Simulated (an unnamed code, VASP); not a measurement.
**SnF4: VASP beside the unnamed code**

File INCAR:

```
SYSTEM = SnF4
ALGO = Normal
EDIFF = 1E-6
ENCUT = 520
GGA = PS
ISIF = 2
ISMEAR = 0
LASPH = .TRUE.
LCHARG = .FALSE.
LREAL = .FALSE.
LWAVE = .FALSE.
NBANDS = 29
NELM = 80
PREC = Accurate
SIGMA = 0.05
```

The input KPOINTS:

```
k-points
0
G
  8 8 8
  0 0 0
```

File POSCAR:

```
SnF4
1.0
   -2.0250000000      2.0250000000      3.9650000000
    2.0250000000     -2.0250000000      3.9650000000
    2.0250000000      2.0250000000     -3.9650000000
Sn F
1 4
Direct
    0.0236443884      0.0236443884      0.0000000000
    0.2370000000      0.2370000000      0.0000000000
    0.7630000000      0.7630000000      0.0000000000
    0.5000000000      0.0000000000      0.5000000000
    0.0000000000      0.5000000000      0.5000000000
```

Input for the unnamed code:

```yaml
crystal:
  lattice:
    - [-2.025, 2.025, 3.965]
    - [2.025, -2.025, 3.965]
    - [2.025, 2.025, -3.965]
  atoms:
    - { symbol: Sn, position: [0.0236443884, 0.0236443884, 0.0] }
    - { symbol: F, position: [0.237, 0.237, 0.0] }
    - { symbol: F, position: [0.763, 0.763, 0.0] }
    - { symbol: F, position: [0.5, 0.0, 0.5] }
    - { symbol: F, position: [0.0, 0.5, 0.5] }
basis:
  ecutwfc: 420
kpoints:
  mp_grid: { grid: [8, 8, 8] }
hamiltonian:
  xc: pbesol
scf:
  occupations: { method: gaussian, width: 0.05 }
output:
  forces: true
  stress: true
  eigenvalues: true
```

Change from the starting cell: all Sn atoms moved +0.188 Å, as atom 1 towards its neighbour atom 2 (F) at 1.879 Å.

Alike in both runs: task single point; functional PBEsol; k mesh 8 × 8 × 8; occupations gaussian, width 0.05 eV; no spin polarisation.

|  | VASP | unnamed code |
| --- | --- | --- |
| version | VASP 6.6.1 | unnamed code |
| potentials or method | VASP PAW PBE potentials, release 64 (Sn_d, F), cutoff 520 eV | scalar-relativistic, plane waves, PAW |
| valence electrons in the cell | 42 | 42 |

```tsv
	VASP	unnamed code	unnamed code less VASP
gap on the k mesh at the Fermi level (eV)	3.13	3.16	+0.030
least direct gap on the mesh (eV)	3.23	3.26	+0.030
pressure (GPa)	9.9	9.7	-0.21
traceless stress, the component that is largest in VASP (GPa)	13.27	13.49	+0.215
rms of the force components (eV/Å)	3.401	3.428	+0.0262
```

VASP's potentials were made for PBE, not for PBEsol. Atom by atom the forces differ by 0.038 eV/Å (rms over components).

Cost of the runs:

- unnamed code: 4.7 s of wall time on 1 thread (processor not recorded), started by `dft run input.yaml --threads 1 --pin off --max-ram 1228MiB --backend cpu --events-out ev --progress --plain --runs-dir out`.

Each time is that of a single run on a host shared with other jobs, which can slow it. A run may also have computed things that aren't shown. The unnamed code was a development build. These times show the scale of the cost.
